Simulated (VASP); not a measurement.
# VClO: DFT+U with U raised in steps, by symmetry

VClO, Pmmn (no. 59), 6 atoms in the cell. PBEsol, DFT+U, U raised in steps; PAW potentials V_sv, Cl, O (PBE set).

| Symmetry (ISYM) | U at once less U in steps (meV/atom) | Gap with U at once (eV) | Time (s) |
|---|---|---|---|
| 0 | 0.0 | 1.91 | 221 |
| 2 | 0.0 | 1.91 | 151 |

Limits: One magnetic order was run, so the gaps needn't be those of the ground state; other fillings of the same shell may lie lower.

## Input of the first row

INCAR.step1:
```
SYSTEM = VClO
PREC     = Accurate       ! precision mode
ENCUT    = 520            ! plane-wave cutoff, eV
EDIFF    = 1E-6           ! SCF threshold, eV
NELM     = 200            ! most SCF steps
ALGO     = Normal         ! electronic algorithm
ISMEAR   = 0              ! smearing method
SIGMA    = 0.05           ! smearing width, eV
LREAL    = .False.        ! projectors in reciprocal space
LASPH    = .True.         ! aspherical terms in the spheres
LMAXMIX  = 4              ! l up to which the mixer works
LORBIT   = 11             ! projections on sites
LWAVE    = .True.         ! write WAVECAR
LCHARG   = .True.         ! write CHGCAR
GGA      = PS             ! functional
ISPIN    = 2              ! spin polarisation
MAGMOM   = 3 3 0 0 0 0    ! initial moments
ISYM     = 0            
AMIX     = 0.2          
BMIX     = 1E-4         
AMIX_MAG = 0.8          
BMIX_MAG = 1E-4         
LDAU     = .True.         ! DFT+U
LDAUTYPE = 2            
LDAUL    = 2 -1 -1        ! shell
LDAUU    = 0 0 0          ! U, eV
LDAUJ    = 0 0 0        
LDAUPRINT= 1             
```

INCAR.step2, as INCAR.step1 but for:
```
- LDAUU = 0 0 0
+ LDAUU = 1 0 0
+ ISTART = 1
+ ICHARG = 1
```

INCAR.step3, as INCAR.step2 but for:
```
- LDAUU = 1 0 0
+ LDAUU = 2 0 0
```

INCAR.step4 to INCAR.step5 change the same tag again: LDAUU = 3 0 0, 4 0 0.

INCAR.step6, as INCAR.step5 but for:
```
- LWAVE = .True.
- LCHARG = .True.
- ISTART = 1
- ICHARG = 1
+ LWAVE = .False.
+ LCHARG = .False.
```

KPOINTS:
```
k-points
0
Gamma
  6 5 3
```

POSCAR:
```
VClO
1.0
    3.3000000000      0.0000000000      0.0000000000
    0.0000000000      3.7800000000      0.0000000000
    0.0000000000      0.0000000000      7.9100000000
V Cl O
2 2 2
Direct
    0.5000000000      0.0000000000      0.8852000000
    0.0000000000      0.5000000000      0.1148000000
    0.0000000000      0.0000000000      0.6721000000
    0.5000000000      0.5000000000      0.3279000000
    0.0000000000      0.0000000000      0.0458000000
    0.5000000000      0.5000000000      0.9542000000
```

Commands (each step's output is kept before the next begins):
```
cat potpaw_PBE.64/V_sv/POTCAR potpaw_PBE.64/Cl/POTCAR potpaw_PBE.64/O/POTCAR > POTCAR
cp INCAR.step1 INCAR
mpirun -np 4 vasp_std > vasp.out
cp INCAR.step2 INCAR
mpirun -np 4 vasp_std > vasp.out
cp INCAR.step3 INCAR
mpirun -np 4 vasp_std > vasp.out
cp INCAR.step4 INCAR
mpirun -np 4 vasp_std > vasp.out
cp INCAR.step5 INCAR
mpirun -np 4 vasp_std > vasp.out
rm WAVECAR CHGCAR CHG
cp INCAR.step6 INCAR
mpirun -np 4 vasp_std > vasp.out
```

Changes of the last row against the first:
```
(all steps)
- ISYM = 0
+ ISYM = 2
```

VASP 6.6.1 took 221 s on 4 cores (AMD EPYC 9R45 (Zen 5)), a shared host.
